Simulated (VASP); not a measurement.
# Rb2CdSe2O6 (R-3m) in VASP: settings compared

Rb2CdSe2O6 is run at these levels: LDA, PBEsol; tasks: single point.

Program: VASP 6.6.1. These are calculated values, not measurements. Logs are shortened: lines on timing, memory, paths and dates and some standing lists are left out, and cuts for length are marked.

**1. The cell of the first run**

It takes space group R-3m (No. 166, trigonal). Conventional cell: a = 5.750 Å, b = 5.750 Å, c = 19.669 Å, α = 90.00°, β = 90.00°, γ = 120.00°. Rb (site symmetry 3m) has 9 O at 2.94 to 3.09 Å and 4 Se at 3.47 to 3.81 Å and 3 Rb at 3.54 Å and 1 Cd at 3.89 Å within 3.9 Å. Cd (site symmetry -3m) has 6 O at 2.34 Å within 3.1 Å. Within 2.3 Å of Se (site symmetry 3m) lie 3 O at 1.72 Å. Within 2.3 Å of O (site symmetry m) lie 1 Se at 1.72 Å.

**2. Single point, LDA**

Input file INCAR:

```
PREC = Accurate
ENCUT = 520
EDIFF = 1E-6
ISMEAR = 0
SIGMA = 0.01
LREAL = F
LASPH = T
NELM = 100
ALGO = Normal
ISIF = 2
LWAVE = F
LCHARG = T
LELF = T
LVHAR = T
NBANDS = 50
LUSENCCL = F
```

Input file KPOINTS:

```
regular mesh
0
Gamma
  2 2 2
```

Input file POSCAR:

```
Rb2CdSe2O6
1.0
    2.8751500000      1.6599686265      6.5561666667
   -2.8751500000      1.6599686265      6.5561666667
    0.0000000000     -3.3199372529      6.5561666667
Rb Cd Se O
2 1 2 6
Direct
    0.8022665693      0.8022665693      0.8022665693
    0.1977334307      0.1977334307      0.1977334307
    0.0000000000      0.0000000000      0.0000000000
    0.6258540386      0.6258540386      0.6258540386
    0.3741459614      0.3741459614      0.3741459614
    0.7448088786      0.2765169800      0.7448088786
    0.7448088786      0.7448088786      0.2765169800
    0.2765169800      0.7448088786      0.7448088786
    0.2551911214      0.7234830200      0.2551911214
    0.7234830200      0.2551911214      0.2551911214
    0.2551911214      0.2551911214      0.7234830200
```

Potentials or basis: VASP PAW LDA potentials, release 64 (Rb_sv, Cd, Se, O).

The run is started by

```
> cat potpaw_LDA.64/Rb_sv/POTCAR potpaw_LDA.64/Cd/POTCAR potpaw_LDA.64/Se/POTCAR potpaw_LDA.64/O/POTCAR > POTCAR
> mpirun -np 1 vasp_std > vasp.out
```

OUTCAR:

```text
PREC = Accurate
   ENCUT = 520
   EDIFF = 1E-6
   ISMEAR = 0
   LREAL = F
   LASPH = T
   NELM = 100
   ISIF = 2

 ion  position               nearest neighbor table
   1  0.802  0.802  0.802-   7 2.94   6 2.94   8 2.94  11 3.09  11 3.09   9 3.09  10 3.09   9 3.09
                            10 3.09   4 3.47   2 3.54   2 3.54   2 3.54   5 3.81   5 3.81   5 3.81
   2  0.198  0.198  0.198-  11 2.94  10 2.94   9 2.94   7 3.09   7 3.09   8 3.09   6 3.09   8 3.09
                             6 3.09   5 3.47   1 3.54   1 3.54   1 3.54   4 3.81   4 3.81   4 3.81
   3  0.000  0.000  0.000-   6 2.34   8 2.34   9 2.34  10 2.34   7 2.34  11 2.34   1 3.89   2 3.89
                             1 4.26   2 4.26   1 4.26   1 4.26   2 4.26   2 4.26
   4  0.626  0.626  0.626-   7 1.72   6 1.72   8 1.72   1 3.47   2 3.81   2 3.81   2 3.81
   5  0.374  0.374  0.374-  11 1.72  10 1.72   9 1.72   2 3.47   1 3.81   1 3.81   1 3.81
   6  0.745  0.277  0.745-   4 1.72   3 2.34   1 2.94   2 3.09   2 3.09
   7  0.745  0.745  0.277-   4 1.72   3 2.34   1 2.94   2 3.09   2 3.09
   8  0.277  0.745  0.745-   4 1.72   3 2.34   1 2.94   2 3.09   2 3.09
   9  0.255  0.723  0.255-   5 1.72   3 2.34   2 2.94   1 3.09   1 3.09
  10  0.723  0.255  0.255-   5 1.72   3 2.34   2 2.94   1 3.09   1 3.09
  11  0.255  0.255  0.723-   5 1.72   3 2.34   2 2.94   1 3.09   1 3.09

  LATTYP: Found a trigonal (rhomboedric) cell.
 ALAT       =     7.3488301603
 COS(alpha) =     0.6938638689

  Lattice vectors:

 A1 = (   2.8751500000,   1.6599686265,   6.5561666667)
 A2 = (  -2.8751500000,   1.6599686265,   6.5561666667)
 A3 = (   0.0000000000,  -3.3199372529,   6.5561666667)

Analysis of symmetry for initial positions (statically):
=====================================================================
 Subroutine PRICEL returns:
 Original cell was already a primitive cell.

 Routine SETGRP: Setting up the symmetry group for a
 trigonal (rhombohedral) supercell.

 Subroutine GETGRP returns: Found 12 space group operations
 (whereof 12 operations were pure point group operations)
 out of a pool of 12 trial point group operations.

The static configuration has the point symmetry D_3d.

Analysis of symmetry for dynamics (positions and initial velocities):
=====================================================================
 Subroutine PRICEL returns:
 Original cell was already a primitive cell.

 Routine SETGRP: Setting up the symmetry group for a
 trigonal (rhombohedral) supercell.

 Subroutine GETGRP returns: Found 12 space group operations
 (whereof 12 operations were pure point group operations)
 out of a pool of 12 trial point group operations.

The dynamic configuration has the point symmetry D_3d.

 Subroutine INISYM returns: Found 12 space group operations
 (whereof 12 operations are pure point group operations),
 and found     1 'primitive' translations

----------------------------------------------------------------------------------------

                                     Primitive cell

  volume of cell :     187.7421

  direct lattice vectors                    reciprocal lattice vectors
     2.875150000  1.659968626  6.556166667     0.173903970  0.100403504  0.050842718
    -2.875150000  1.659968626  6.556166667    -0.173903970  0.100403504  0.050842718
     0.000000000 -3.319937253  6.556166667     0.000000000 -0.200807008  0.050842718

  length of vectors
     7.348830160  7.348830160  7.348830160     0.207143517  0.207143517  0.207143517

  position of ions in fractional coordinates (direct lattice)
     0.802266569  0.802266569  0.802266569
     0.197733431  0.197733431  0.197733431
     0.000000000  0.000000000  0.000000000
     0.625854039  0.625854039  0.625854039
     0.374145961  0.374145961  0.374145961
     0.744808879  0.276516980  0.744808879
     0.744808879  0.744808879  0.276516980
     0.276516980  0.744808879  0.744808879
     0.255191121  0.723483020  0.255191121
     0.723483020  0.255191121  0.255191121
     0.255191121  0.255191121  0.723483020

  ion indices of the primitive-cell ions
   primitive index   ion index
                 1           1
                 2           2
                 3           3
                 4           4
                 5           5
                 6           6
                 7           7
                 8           8
                 9           9
                10          10
                11          11

----------------------------------------------------------------------------------------

 KPOINTS: regular mesh

Automatic generation of k-mesh.
 Grid dimensions read from file:
 generate k-points for:    2    2    2

 Generating k-lattice:

  Cartesian coordinates                     Fractional coordinates (reciprocal lattice)
     0.086951985  0.050201752  0.025421359     0.500000000  0.000000000 -0.000000000
    -0.086951985  0.050201752  0.025421359     0.000000000  0.500000000 -0.000000000
     0.000000000 -0.100403504  0.025421359     0.000000000  0.000000000  0.500000000

  Length of vectors
     0.103571758  0.103571758  0.103571758

  Shift w.r.t. Gamma in fractional coordinates (k-lattice)
     0.000000000  0.000000000  0.000000000

 Subroutine IBZKPT returns following result:
 ===========================================

 Found      4 irreducible k-points:

 Following reciprocal coordinates:
            Coordinates               Weight
  0.000000  0.000000  0.000000      1.000000
  0.500000  0.000000  0.000000      3.000000
  0.500000  0.500000  0.000000      3.000000
  0.500000  0.500000  0.500000      1.000000
   k-points           NKPTS =      4   k-points in BZ     NKDIM =      4   number of bands    NBANDS=     50
   number of dos      NEDOS =    301   number of ions     NIONS =     11
   total plane-waves  NPLWV = 175616
   dimension x,y,z NGX =    56 NGY =   56 NGZ =   56
   dimension x,y,z NGXF=   112 NGYF=  112 NGZF=  112
   ions per type =               2   1   2   6
   NGX,Y,Z   is equivalent  to a cutoff of  12.67, 12.67, 12.67 a.u.
   NGXF,Y,Z  is equivalent  to a cutoff of  25.34, 25.34, 25.34 a.u.
 SYSTEM =  unknown system
   PREC   = accura    normal or accurate (medium, high low for compatibility)
   ISTART =      0    job   : 0-new  1-cont  2-samecut
   ICHARG =      2    charge: 1-file 2-atom 10-const
   ISPIN  =      1    spin polarized calculation?
   LNONCOLLINEAR =      F non collinear calculations
   LSORBIT =      F    spin-orbit coupling
   LASPH  =      T    aspherical Exc in radial PAW
   ENCUT  =  520.0 eV  38.22 Ry    6.18 a.u.  13.66 13.66 13.66*2*pi/ulx,y,z
   NELM   =    100;   NELMIN=  2; NELMDL= -5     # of ELM steps
   EDIFF  = 0.1E-05   stopping-criterion for ELM
   LREAL  =      F    real-space projection
   EDIFFG = 0.1E-04   stopping-criterion for IOM
   NSW    =      0    number of steps for IOM
   IBRION =     -1    ionic relax: 0-MD 1-quasi-New 2-CG
   NFREE  =      0    steps in history (QN), initial steepest desc. (CG)
   ISIF   =      2    stress and relaxation
   ISYM   =      2    0-nonsym 1-usesym 2-fastsym
   POTIM  = 0.5000    time-step for ionic-motion
   TEBEG  =    0.0;   TEEND  =   0.0 temperature during run
   PSTRESS=    0.0 pullay stress
   NELECT =      78.0000    total number of electrons
   NUPDOWN=      -1.0000    fix difference up-down
   EMIN   =  10.00;   EMAX   =-10.00  energy-range for DOS
   EFERMI =   0.00;   METHOD = LEGACY
   ISMEAR =     0;   SIGMA  =   0.01  broadening in eV -4-tet -1-fermi 0-gaus
   EFERMI_NEDOS =   21; number of points for ismear=-14 and -15
   IALGO  =     38    algorithm
   IMIX   =      4    mixing-type and parameters
     AMIX     =   0.40;   BMIX     =  1.00
     AMIX_MAG =   1.60;   BMIX_MAG =  1.00
  volume/ion in A,a.u.               =      17.07       115.18
  Fermi-wavevector in a.u.,A,eV,Ry     =   1.221572  2.308437 20.303141  1.492239
  Thomas-Fermi vector in A             =   2.356750
   LORBIT       =      0    0 simple, 1 ext, 2 COOP (PROOUT), +10 PAW based schemes
   GGA     = CA    functional components
   LHFCALC =     F    Hartree Fock is set to
   AEXX    =    0.0000 exact exchange contribution
   IVDW    =     0    specifies the selected vdW correction
   LEPSILON=     F    determine dielectric tensor
   LRPA    =     F    only Hartree local field effects (RPA)
 non-spin polarized calculation
 Gauss-broadening in eV      SIGMA  =   0.01
  energy-cutoff  :      520.00
  volume of cell :      187.74
 maximum number of plane-waves:      5113
 NGX is ok and might be reduce to    56
   NGX = 27   NGY = 27   NGZ = 27

 number of electron      78.0000006 magnetization

 Free energy of the ion-electron system (eV)
  ---------------------------------------------------
  ext. energy  EPLUGINS =         0.00000000
  ---------------------------------------------------
  free energy    TOTEN  =       -60.38998258 eV

  energy without entropy =      -60.38998258  energy(sigma->0) =      -60.38998258

 E-fermi :   0.3236     XC(G=0):  -9.9500

 val. band max:        0.2441904358   @ k =   0.5000   0.0000   0.0000
 cond. band min:       3.9240092982   @ k =   0.0000   0.0000   0.0000
 fundamental gap:      3.6798188623
 Fermi energy:         0.3236190915

 k-point     1 :       0.0000    0.0000    0.0000
  band No.  band energies     occupation
      1     -23.9204      2.00000
      2     -23.7508      2.00000
      3     -19.3227      2.00000
      4     -19.1531      2.00000
      5     -16.4598      2.00000
      6     -16.4598      2.00000
[... 42 lines left out ...]
     49       9.2943      0.00000
     50       9.3704      0.00000

 k-point     2 :       0.5000    0.0000    0.0000
  band No.  band energies     occupation
      1     -23.8609      2.00000
      2     -23.8058      2.00000
      3     -19.2297      2.00000
      4     -19.1764      2.00000
      5     -16.6436      2.00000
      6     -16.5180      2.00000
[... 42 lines left out ...]
     49       8.7032      0.00000
     50       9.0082      0.00000

 k-point     3 :       0.5000    0.5000    0.0000
  band No.  band energies     occupation
      1     -23.8611      2.00000
      2     -23.8053      2.00000
      3     -19.2134      2.00000
      4     -19.1951      2.00000
      5     -16.6490      2.00000
      6     -16.5127      2.00000
[... 42 lines left out ...]
     49       8.7402      0.00000
     50       8.8318      0.00000

 k-point     4 :       0.5000    0.5000    0.5000
  band No.  band energies     occupation
      1     -23.9187      2.00000
      2     -23.7516      2.00000
      3     -19.3299      2.00000
      4     -19.1523      2.00000
      5     -16.4732      2.00000
      6     -16.4732      2.00000
[... 42 lines left out ...]
     49       9.0129      0.00000
     50       9.0733      0.00000

------------------------ aborting loop because EDIFF is reached ----------------------------------------

  FORCE on cell =-STRESS in cart. coord.  units (eV):
  Direction    XX          YY          ZZ          XY          YZ          ZX
  --------------------------------------------------------------------------------------
  -------------------------------------------------------------------------------------
  Total       -4.0412173     -4.0412173     -3.9754514      0.0000000     -0.0000000      0.0000000
  in kB      -34.4874562    -34.4874562    -33.9262150      0.0000000     -0.0000000      0.0000000
  external PRESSURE =     -34.3003758 kB  Pullay stress =       0.0000000 kB

 VOLUME and BASIS-vectors are now :
 -----------------------------------------------------------------------------
  energy-cutoff  :      520.00
  volume of cell :      187.74
      direct lattice vectors                 reciprocal lattice vectors
     2.875150000  1.659968626  6.556166667     0.173903970  0.100403504  0.050842718
    -2.875150000  1.659968626  6.556166667    -0.173903970  0.100403504  0.050842718
     0.000000000 -3.319937253  6.556166667     0.000000000 -0.200807008  0.050842718

 POSITION                                       TOTAL-FORCE (eV/Angst)
 -----------------------------------------------------------------------------------
      0.00000      0.00000     15.77938         0.000000      0.000000      0.059267
      0.00000      0.00000      3.88912         0.000000     -0.000000     -0.059267
      0.00000      0.00000      0.00000        -0.000000      0.000000      0.000000
      0.00000      0.00000     12.30961         0.000000     -0.000000     -0.269788
      0.00000      0.00000      7.35889         0.000000      0.000000      0.269788
      1.34641     -0.77735     11.57907        -0.102560      0.059213      0.208952
      0.00000      1.55470     11.57907         0.000000     -0.118426      0.208952
     -1.34641     -0.77735     11.57907         0.102560      0.059213      0.208952
     -1.34641      0.77735      8.08943         0.102560     -0.059213     -0.208952
      1.34641      0.77735      8.08943        -0.102560     -0.059213     -0.208952
      0.00000     -1.55470      8.08943         0.000000      0.118426     -0.208952
 -----------------------------------------------------------------------------------
    total drift:                               -0.000000      0.000000      0.000000

  FREE ENERGIE OF THE ION-ELECTRON SYSTEM (eV)
  ---------------------------------------------------
  free  energy   TOTEN  =       -60.3899825787 eV

  energy  without entropy=      -60.3899825787  energy(sigma->0) =      -60.38998258
```

It used 33 s of CPU time on 1 × NVIDIA H100 80GB with 1 thread of AMD EPYC 7R13 Processor (Zen 3), with other jobs on the host.

Results:

```
Free energy            : -60.3900 eV
Pressure               : -3.4 GPa
Largest force          : 0.270 eV/Å
Band gap on the k mesh : 3.68 eV, indirect (least direct gap 3.78 eV)
```

Forces in eV/Å, atoms in the order of the input:
```
Rb   0.000  0.000  0.059
Rb   0.000  0.000 -0.059
Cd   0.000  0.000  0.000
Se   0.000  0.000 -0.270
Se   0.000  0.000  0.270
O   -0.103  0.059  0.209
O    0.000 -0.118  0.209
O    0.103  0.059  0.209
O    0.103 -0.059 -0.209
O   -0.103 -0.059 -0.209
O    0.000  0.118 -0.209
```

Levels at points of the mesh, in eV from the valence-band top:
```csv
k point,band 36,band 37,band 38,band 39,band 40,band 41,band 42,band 43
"(0.00, 0.00, 0.00)",-0.26,-0.17,-0.17,-0.10,3.68,4.60,4.60,5.18
"(0.50, 0.00, 0.00)",-0.47,-0.31,-0.15,0.00,4.47,4.63,5.36,6.12
"(0.50, 0.50, 0.00)",-0.47,-0.18,-0.10,-0.02,4.41,4.79,5.35,6.07
"(0.50, 0.50, 0.50)",-0.27,-0.23,-0.14,-0.13,3.97,4.54,4.69,4.69
```

Caveat: the k points lie up to 0.65 Å⁻¹ apart. A k mesh can miss the band edges.

(Part 1 of 2 ends here.)
